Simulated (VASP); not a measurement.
# CdCu3 (Pm-3m) in VASP: a series of runs

CdCu3 is run at these levels: PBEsol+D3(BJ), LDA, BLYP+D3(BJ); tasks: single point, relaxation of cell and atoms.

Everything below comes from runs of VASP 6.6.1. Logs are shortened: lines on timing, memory, paths and dates and some standing lists are left out, and cuts for length are marked.

## (1) The cell of the first run

The structure is cubic, space group Pm-3m (No. 221). The conventional cell has a = 3.703 Å, b = 3.703 Å, c = 3.703 Å, α = 90.00°, β = 90.00°, γ = 90.00°. Cd (site symmetry m-3m) has 12 Cu at 2.62 Å within 3.5 Å. Within 3.5 Å of Cu (site symmetry 4/mmm) lie 4 Cd at 2.62 Å and 8 Cu at 2.62 Å.

## (2) Single point, PBEsol+D3(BJ)

Input file INCAR:

```
PREC = Accurate
ENCUT = 520
EDIFF = 1E-6
ISMEAR = -1
SIGMA = 0.15
LREAL = F
LASPH = T
NELM = 80
ALGO = Normal
ISIF = 2
LWAVE = F
LCHARG = F
GGA = PS
IVDW = 12
NBANDS = 30
```

Input file KPOINTS:

```
Automatic mesh
0
Gamma
  6 6 6
```

Input file POSCAR:

```
CdCu3
1.0
    3.7032465390      0.0000000000      0.0000000000
    0.0000000000      3.7032465390      0.0000000000
    0.0000000000      0.0000000000      3.7032465390
Cd Cu
1 3
Direct
    0.0000000000      0.0000000000      0.0000000000
    0.0000000000      0.5000000000      0.5000000000
    0.5000000000      0.0000000000      0.5000000000
    0.5000000000      0.5000000000      0.0000000000
```

Potentials or basis: VASP PAW PBE potentials, release 64 (Cd, Cu).

Command:

```
> cat potpaw_PBE.64/Cd/POTCAR potpaw_PBE.64/Cu/POTCAR > POTCAR
> mpirun -np 1 vasp_std > vasp.out
```

OUTCAR:

```text
PREC = Accurate
   ENCUT = 520
   EDIFF = 1E-6
   ISMEAR = -1
   LREAL = F
   LASPH = T
   NELM = 80
   ISIF = 2
   GGA = PS
   IVDW = 12
 IVDW          = 12

 ion  position               nearest neighbor table
   1  0.000  0.000  0.000-   2 2.62   3 2.62   4 2.62   2 2.62   3 2.62   2 2.62   4 2.62   2 2.62
                             3 2.62   4 2.62   3 2.62   4 2.62
   2  0.000  0.500  0.500-   1 2.62   3 2.62   4 2.62   1 2.62   4 2.62   1 2.62   3 2.62   1 2.62
                             3 2.62   4 2.62   4 2.62   3 2.62
   3  0.500  0.000  0.500-   1 2.62   2 2.62   4 2.62   1 2.62   4 2.62   2 2.62   4 2.62   4 2.62
                             1 2.62   2 2.62   1 2.62   2 2.62
   4  0.500  0.500  0.000-   1 2.62   2 2.62   3 2.62   2 2.62   3 2.62   1 2.62   3 2.62   3 2.62
                             1 2.62   2 2.62   2 2.62   1 2.62

  LATTYP: Found a simple cubic cell.
 ALAT       =     3.7032465390

  Lattice vectors:

 A1 = (   3.7032465390,   0.0000000000,   0.0000000000)
 A2 = (   0.0000000000,   3.7032465390,   0.0000000000)
 A3 = (   0.0000000000,   0.0000000000,   3.7032465390)

Analysis of symmetry for initial positions (statically):
=====================================================================
 Subroutine PRICEL returns:
 Original cell was already a primitive cell.

 Routine SETGRP: Setting up the symmetry group for a
 simple cubic supercell.

 Subroutine GETGRP returns: Found 48 space group operations
 (whereof 48 operations were pure point group operations)
 out of a pool of 48 trial point group operations.

The static configuration has the point symmetry O_h .

Analysis of symmetry for dynamics (positions and initial velocities):
=====================================================================
 Subroutine PRICEL returns:
 Original cell was already a primitive cell.

 Routine SETGRP: Setting up the symmetry group for a
 simple cubic supercell.

 Subroutine GETGRP returns: Found 48 space group operations
 (whereof 48 operations were pure point group operations)
 out of a pool of 48 trial point group operations.

The dynamic configuration has the point symmetry O_h .

 Subroutine INISYM returns: Found 48 space group operations
 (whereof 48 operations are pure point group operations),
 and found     1 'primitive' translations

----------------------------------------------------------------------------------------

[... 89 lines left out ...]
   ENCUT  =  520.0 eV  38.22 Ry    6.18 a.u.   6.89  6.89  6.89*2*pi/ulx,y,z
   NELM   =     80;   NELMIN=  2; NELMDL= -5     # of ELM steps
   EDIFF  = 0.1E-05   stopping-criterion for ELM
   LREAL  =      F    real-space projection
   EDIFFG = 0.1E-04   stopping-criterion for IOM
   NSW    =      0    number of steps for IOM
   IBRION =     -1    ionic relax: 0-MD 1-quasi-New 2-CG
   NFREE  =      0    steps in history (QN), initial steepest desc. (CG)
   ISIF   =      2    stress and relaxation
   ISYM   =      2    0-nonsym 1-usesym 2-fastsym
   POTIM  = 0.5000    time-step for ionic-motion
   TEBEG  =    0.0;   TEEND  =   0.0 temperature during run
   PSTRESS=    0.0 pullay stress
   NELECT =      45.0000    total number of electrons
   NUPDOWN=      -1.0000    fix difference up-down
   EMIN   =  10.00;   EMAX   =-10.00  energy-range for DOS
   EFERMI =   0.00;   METHOD = LEGACY
   ISMEAR =    -1;   SIGMA  =   0.15  broadening in eV -4-tet -1-fermi 0-gaus
   EFERMI_NEDOS =   21; number of points for ismear=-14 and -15
   IALGO  =     38    algorithm
   IMIX   =      4    mixing-type and parameters
     AMIX     =   0.40;   BMIX     =  1.00
     AMIX_MAG =   1.60;   BMIX_MAG =  1.00
  volume/ion in A,a.u.               =      12.70        85.68
  Fermi-wavevector in a.u.,A,eV,Ry     =   1.572400  2.971405 33.639614  2.472442
  Thomas-Fermi vector in A             =   2.673840
   LORBIT       =      0    0 simple, 1 ext, 2 COOP (PROOUT), +10 PAW based schemes
   GGA     = PS    functional components
   LHFCALC =     F    Hartree Fock is set to
   AEXX    =    0.0000 exact exchange contribution
   IVDW    =    12    specifies the selected vdW correction
   LEPSILON=     F    determine dielectric tensor
   LRPA    =     F    only Hartree local field effects (RPA)
 non-spin polarized calculation
  energy-cutoff  :      520.00
  volume of cell :       50.79
 maximum number of plane-waves:      1406
 NGX is ok and might be reduce to    28
   NGX = 13   NGY = 13   NGZ = 13

 number of electron      45.0000112 magnetization

 Free energy of the ion-electron system (eV)
  ---------------------------------------------------
  ext. energy  EPLUGINS =         0.00000000
  ---------------------------------------------------
  free energy    TOTEN  =       -13.81428525 eV

  energy without entropy =      -13.72705319  energy(sigma->0) =      -13.77066922

 E-fermi :   6.8612     XC(G=0): -12.9810

 val. band max:        6.6545586703   @ k =   0.5000   0.3333   0.3333
 cond. band min:       6.8686273765   @ k =   0.5000   0.3333   0.3333
 fundamental gap:      0.2140687062
 Fermi energy:         6.8612373163

 k-point     1 :       0.0000    0.0000    0.0000
  band No.  band energies     occupation
      1      -3.2754      2.00000
      2      -2.7283      2.00000
      3      -2.7283      2.00000
      4      -2.3250      2.00000
      5      -2.3250      2.00000
      6      -2.3250      2.00000
[... 649 lines left out ...]
     29      25.6658      0.00000
     30      25.6734      0.00000

------------------------ aborting loop because EDIFF is reached ----------------------------------------

 Edisp (eV)   -2.15138

 E8    (eV) :    -1.4149

  FORCE on cell =-STRESS in cart. coord.  units (eV):
  Direction    XX          YY          ZZ          XY          YZ          ZX
  --------------------------------------------------------------------------------------
  -------------------------------------------------------------------------------------
  Total       0.40109     0.40109     0.40109     0.00000     0.00000     0.00000
  in kB      12.65340    12.65340    12.65340     0.00000     0.00000     0.00000
  external pressure =       12.65 kB  Pullay stress =        0.00 kB

 VOLUME and BASIS-vectors are now :
 -----------------------------------------------------------------------------
  energy-cutoff  :      520.00
  volume of cell :       50.79
      direct lattice vectors                 reciprocal lattice vectors
     3.703246539  0.000000000  0.000000000     0.270033331  0.000000000  0.000000000
     0.000000000  3.703246539  0.000000000     0.000000000  0.270033331  0.000000000
     0.000000000  0.000000000  3.703246539     0.000000000  0.000000000  0.270033331

 POSITION                                       TOTAL-FORCE (eV/Angst)
 -----------------------------------------------------------------------------------
      0.00000      0.00000      0.00000         0.000000      0.000000      0.000000
      0.00000      1.85162      1.85162         0.000000      0.000000      0.000000
      1.85162      0.00000      1.85162         0.000000      0.000000      0.000000
      1.85162      1.85162      0.00000         0.000000      0.000000      0.000000
 -----------------------------------------------------------------------------------
    total drift:                                0.000000      0.000000      0.000000

  FREE ENERGIE OF THE ION-ELECTRON SYSTEM (eV)
  ---------------------------------------------------
  free  energy   TOTEN  =       -15.9656695296 eV

  energy  without entropy=      -15.8784374700  energy(sigma->0) =      -15.92205350
```

OSZICAR:

```text
N       E                     dE             d eps       ncg     rms          rms(c)
DAV:   1     0.380913691159E+03    0.38091E+03   -0.21314E+04  1296   0.249E+03
DAV:   2     0.135677335262E+02   -0.36735E+03   -0.35023E+03  1206   0.426E+02
DAV:   3    -0.164186240152E+02   -0.29986E+02   -0.28657E+02  1356   0.163E+02
DAV:   4    -0.169890317031E+02   -0.57041E+00   -0.56975E+00  1424   0.283E+01
DAV:   5    -0.169953207605E+02   -0.62891E-02   -0.62887E-02  1678   0.259E+00    0.187E+01
DAV:   6    -0.157987692047E+02    0.11966E+01   -0.31978E+01  1392   0.118E+02    0.888E+00
DAV:   7    -0.138379401774E+02    0.19608E+01   -0.77313E+00  1370   0.706E+01    0.506E+00
DAV:   8    -0.138460879451E+02   -0.81478E-02   -0.38968E-01  1680   0.600E+00    0.349E+00
DAV:   9    -0.138221398719E+02    0.23948E-01   -0.19224E-01  1566   0.965E+00    0.727E-01
DAV:  10    -0.138143123039E+02    0.78276E-02   -0.33075E-02  1562   0.428E+00    0.814E-02
DAV:  11    -0.138143051275E+02    0.71764E-05   -0.11311E-03  1618   0.469E-01    0.287E-02
DAV:  12    -0.138142847916E+02    0.20336E-04   -0.12869E-04  1540   0.155E-01    0.108E-02
DAV:  13    -0.138142852503E+02   -0.45875E-06   -0.48605E-06  1380   0.211E-02
   1 F= -.15965670E+02 E0= -.15922053E+02  d E =-.872321E-01
```

Run time: 56 s. Hardware: 1 thread of Intel Xeon 8259CL, shared host; peak memory 0.18 GiB.

Results:

| Item | Value |
| --- | --- |
| Free energy | -15.9657 eV |
| Pressure | 1.3 GPa |
| Band gap on the k mesh | zero (an odd number of electrons rules out a gap without spin polarisation) |
| Dispersion energy per atom | -0.538 eV |

Levels at points of the mesh, in eV from the Fermi level:
| k point | band 18 | band 19 | band 20 | band 21 | band 22 | band 23 | band 24 | band 25 | band 26 | band 27 |
| --- | --- | --- | --- | --- | --- | --- | --- | --- | --- | --- |
| (0.00, 0.00, 0.00) | -2.11 | -1.90 | -1.90 | -1.90 | 0.52 | 0.52 | 0.52 | 6.02 | 6.02 | 6.10 |
| (0.50, 0.00, 0.00) | -2.73 | -2.70 | -2.67 | -2.30 | -1.90 | 5.02 | 5.02 | 5.34 | 5.34 | 7.09 |
| (0.50, 0.50, 0.00) | -2.86 | -2.67 | -2.55 | -1.61 | -1.45 | -0.96 | -0.96 | 8.53 | 8.66 | 8.74 |
| (0.50, 0.50, 0.50) | -2.05 | -2.05 | -2.05 | -2.02 | -2.02 | -2.02 | -1.40 | 2.54 | 2.75 | 2.75 |

Caveat: the PAW data sets were made with another functional, which shifts forces and pressure a little.

## (3) Single point, LDA

This run uses another cell than the first one, of 12.77 Å³/atom.

Input file INCAR:

```
SYSTEM = CdCu3
ALGO = Normal ; EDIFF = 1E-7
ENCUT = 520 ; GGA = CA
ISIF = 2 ; ISMEAR = -1
LASPH = .True. ; LCHARG = .False.
LREAL = .False. ; LWAVE = .False.
NBANDS = 30 ; NELM = 100
PREC = Accurate ; SIGMA = 0.15
```

Input file KPOINTS:

```
k-points
0
Gamma
  6 6 6
  0 0 0
```

Input file POSCAR:

```
CdCu3
1.0
    3.7105553760      0.0000000000      0.0000000000
    0.0000000000      3.7105553760      0.0000000000
    0.0000000000      0.0000000000      3.7105553760
Cd Cu
1 3
Direct
    0.0000000000      0.0000000000      0.0000000000
    0.0000000000      0.5000000000      0.5000000000
    0.5000000000      0.0000000000      0.5000000000
    0.5000000000      0.5000000000      0.0000000000
```

Potentials or basis: VASP PAW LDA potentials, release 64 (Cd, Cu).

Command:

```
> cat potpaw_LDA.64/Cd/POTCAR potpaw_LDA.64/Cu/POTCAR > POTCAR
> mpirun -np 1 vasp_std > vasp.out
```

Run time: 44 s. Hardware: 1 thread of Intel Xeon 8259CL, shared host; peak memory 0.15 GiB.

Results (log left out):

```yaml
Free_energy: -15.3896 eV
Pressure: 1.4 GPa
Band_gap_on_the_k_mesh: zero (an odd number of electrons rules out a gap without spin polarisation)
```

Levels at points of the mesh, in eV from the Fermi level:
```tsv
k point	band 20	band 21	band 22	band 23	band 24	band 25
(0.00, 0.00, 0.00)	-1.95	-1.95	0.54	0.54	0.54	5.97
(0.50, 0.00, 0.00)	-2.71	-2.35	-1.95	4.99	4.99	5.33
(0.50, 0.50, 0.00)	-2.60	-1.62	-1.48	-1.00	-1.00	8.51
(0.50, 0.50, 0.50)	-2.10	-1.96	-1.96	-1.96	-1.33	2.47
```

## (4) Single point, BLYP+D3(BJ)

This run uses another cell than the first one, of 13.21 Å³/atom.

Input file INCAR:

```
SYSTEM = CdCu3
  PREC = Accurate
  ENCUT = 520
  EDIFF = 1E-7
  ISMEAR = -1
  SIGMA = 0.15
  LREAL = .FALSE.
  LASPH = .TRUE.
  NELM = 80
  ALGO = Normal
  ISIF = 2
  LWAVE = .FALSE.
  LCHARG = .FALSE.
  GGA = B5
  ALDAX = 1.0
  AGGAX = 1.0
  AGGAC = 1.0
  ALDAC = 0.0
  IVDW = 12
  VDW_S6 = 1.0
  VDW_S8 = 2.6996
  VDW_A1 = 0.4298
  VDW_A2 = 4.2359
  NBANDS = 30
```

Input file KPOINTS:

```
Automatic mesh
0
G
  6 6 6
  0 0 0
```

Input file POSCAR:

```
CdCu3
1.0
    3.7523407103      0.0000000000      0.0000000000
    0.0000000000      3.7523407103      0.0000000000
    0.0000000000      0.0000000000      3.7523407103
Cd Cu
1 3
Direct
    0.0000000000      0.0000000000      0.0000000000
    0.0000000000      0.5000000000      0.5000000000
    0.5000000000      0.0000000000      0.5000000000
    0.5000000000      0.5000000000      0.0000000000
```

Potentials or basis: VASP PAW PBE potentials, release 64 (Cd, Cu).

Command:

```
> cat potpaw_PBE.64/Cd/POTCAR potpaw_PBE.64/Cu/POTCAR > POTCAR
> mpirun -np 1 vasp_std > vasp.out
```

OUTCAR:

```text
SYSTEM = CdCu3
   PREC = Accurate
   ENCUT = 520
   EDIFF = 1E-7
   ISMEAR = -1
   LREAL = .FALSE.
   LASPH = .TRUE.
   NELM = 80
   ISIF = 2
   GGA = B5
   IVDW = 12
 IVDW          = 12

 ion  position               nearest neighbor table
   1  0.000  0.000  0.000-   2 2.65   3 2.65   4 2.65   2 2.65   3 2.65   2 2.65   4 2.65   2 2.65
                             3 2.65   4 2.65   3 2.65   4 2.65
   2  0.000  0.500  0.500-   1 2.65   3 2.65   4 2.65   1 2.65   4 2.65   1 2.65   3 2.65   1 2.65
                             3 2.65   4 2.65   4 2.65   3 2.65
   3  0.500  0.000  0.500-   1 2.65   2 2.65   4 2.65   1 2.65   4 2.65   2 2.65   4 2.65   4 2.65
                             1 2.65   2 2.65   1 2.65   2 2.65
   4  0.500  0.500  0.000-   1 2.65   2 2.65   3 2.65   2 2.65   3 2.65   1 2.65   3 2.65   3 2.65
                             1 2.65   2 2.65   2 2.65   1 2.65

  LATTYP: Found a simple cubic cell.
 ALAT       =     3.7523407103

  Lattice vectors:

 A1 = (   3.7523407103,   0.0000000000,   0.0000000000)
 A2 = (   0.0000000000,   3.7523407103,   0.0000000000)
 A3 = (   0.0000000000,   0.0000000000,   3.7523407103)

Analysis of symmetry for initial positions (statically):
=====================================================================
 Subroutine PRICEL returns:
 Original cell was already a primitive cell.

 Routine SETGRP: Setting up the symmetry group for a
 simple cubic supercell.

 Subroutine GETGRP returns: Found 48 space group operations
 (whereof 48 operations were pure point group operations)
 out of a pool of 48 trial point group operations.

The static configuration has the point symmetry O_h .

Analysis of symmetry for dynamics (positions and initial velocities):
=====================================================================
 Subroutine PRICEL returns:
 Original cell was already a primitive cell.

 Routine SETGRP: Setting up the symmetry group for a
 simple cubic supercell.

[... 121 lines left out ...]
   IMIX   =      4    mixing-type and parameters
     AMIX     =   0.40;   BMIX     =  1.00
     AMIX_MAG =   1.60;   BMIX_MAG =  1.00
  volume/ion in A,a.u.               =      13.21        89.13
  Fermi-wavevector in a.u.,A,eV,Ry     =   1.551827  2.932528 32.765117  2.408168
  Thomas-Fermi vector in A             =   2.656291
   LORBIT       =      0    0 simple, 1 ext, 2 COOP (PROOUT), +10 PAW based schemes
   GGA     = B5    functional components
   LHFCALC =     F    Hartree Fock is set to
   AEXX    =    0.0000 exact exchange contribution
   IVDW    =    12    specifies the selected vdW correction
   LEPSILON=     F    determine dielectric tensor
   LRPA    =     F    only Hartree local field effects (RPA)
 non-spin polarized calculation
  energy-cutoff  :      520.00
  volume of cell :       52.83
 maximum number of plane-waves:      1452
 NGX is ok and might be reduce to    28
   NGX = 13   NGY = 13   NGZ = 13

 number of electron      45.0000026 magnetization

 Free energy of the ion-electron system (eV)
  ---------------------------------------------------
  ext. energy  EPLUGINS =         0.00000000
  ---------------------------------------------------
  free energy    TOTEN  =        -8.36811152 eV

  energy without entropy =       -8.27305499  energy(sigma->0) =       -8.32058325

 E-fermi :   7.1588     XC(G=0): -11.9936

 val. band max:        7.0286528181   @ k =   0.5000   0.3333   0.3333
 cond. band min:       7.2620730731   @ k =   0.5000   0.3333   0.3333
 fundamental gap:      0.2334202550
 Fermi energy:         7.1587563040

 k-point     1 :       0.0000    0.0000    0.0000
  band No.  band energies     occupation
      1      -2.6022      2.00000
      2      -2.4671      2.00000
      3      -2.4671      2.00000
      4      -2.1282      2.00000
      5      -2.1282      2.00000
      6      -2.1282      2.00000
[... 649 lines left out ...]
     29      25.8615      0.00000
     30      25.8881      0.00000

------------------------ aborting loop because EDIFF is reached ----------------------------------------

 Edisp (eV)   -5.15445

 E8    (eV) :    -3.7750

  FORCE on cell =-STRESS in cart. coord.  units (eV):
  Direction    XX          YY          ZZ          XY          YZ          ZX
  --------------------------------------------------------------------------------------
  -------------------------------------------------------------------------------------
  Total       0.38691     0.38691     0.38691    -0.00000    -0.00000    -0.00000
  in kB      11.73325    11.73325    11.73325    -0.00000    -0.00000    -0.00000
  external pressure =       11.73 kB  Pullay stress =        0.00 kB

 VOLUME and BASIS-vectors are now :
 -----------------------------------------------------------------------------
  energy-cutoff  :      520.00
  volume of cell :       52.83
      direct lattice vectors                 reciprocal lattice vectors
     3.752340710  0.000000000  0.000000000     0.266500320  0.000000000  0.000000000
     0.000000000  3.752340710  0.000000000     0.000000000  0.266500320  0.000000000
     0.000000000  0.000000000  3.752340710     0.000000000  0.000000000  0.266500320

 POSITION                                       TOTAL-FORCE (eV/Angst)
 -----------------------------------------------------------------------------------
      0.00000      0.00000      0.00000         0.000000      0.000000      0.000000
      0.00000      1.87617      1.87617         0.000000      0.000000      0.000000
      1.87617      0.00000      1.87617         0.000000      0.000000      0.000000
      1.87617      1.87617      0.00000         0.000000      0.000000      0.000000
 -----------------------------------------------------------------------------------
    total drift:                                0.000000      0.000000      0.000000

  FREE ENERGIE OF THE ION-ELECTRON SYSTEM (eV)
  ---------------------------------------------------
  free  energy   TOTEN  =       -13.5225642604 eV

  energy  without entropy=      -13.4275077208  energy(sigma->0) =      -13.47503599
```

stdout:

```text
POSCAR found type information on POSCAR CdCu
 POSCAR found :  2 types and       4 ions
 scaLAPACK will be used
 -----------------------------------------------------------------------------
|                                                                             |
|                                                                             |
|     You enforced a specific xc type in the INCAR file but a different       |
|     I HOPE YOU KNOW WHAT YOU ARE DOING!                                     |
|                                                                             |
 -----------------------------------------------------------------------------

 LDA part: xc-table for (Slater(with rela. corr.)+VWN5), standard interpolation
 POSCAR, INCAR and KPOINTS ok, starting setup
 FFT: planning ... GRIDC
 FFT: planning ... GRID_SOFT
 FFT: planning ... GRID
 WAVECAR not read
 entering main loop
```

It took 79 s on 1 thread of Intel Xeon 8259CL, shared host; peak memory 0.18 GiB.

Results:

```yaml
Free_energy: -13.5226 eV
Pressure: 1.2 GPa
Band_gap_on_the_k_mesh: zero (an odd number of electrons rules out a gap without spin polarisation)
Dispersion_energy_per_atom: -1.289 eV
```

Levels at points of the mesh, in eV from the Fermi level:
```tsv
k point	band 18	band 19	band 20	band 21	band 22	band 23	band 24	band 25	band 26	band 27
(0.00, 0.00, 0.00)	-2.23	-2.02	-2.02	-2.02	0.65	0.65	0.65	5.70	5.70	5.79
(0.50, 0.00, 0.00)	-2.80	-2.79	-2.75	-2.41	-2.02	4.92	4.92	5.25	5.25	6.61
(0.50, 0.50, 0.00)	-2.92	-2.74	-2.63	-1.69	-1.53	-1.07	-1.07	8.38	8.42	8.54
(0.50, 0.50, 0.50)	-2.17	-2.17	-2.17	-1.74	-1.74	-1.74	-1.12	2.23	2.46	2.46
```

Caveat: the PAW data sets were made with another functional, which shifts forces and pressure a little.

[end of part 1 of 3]
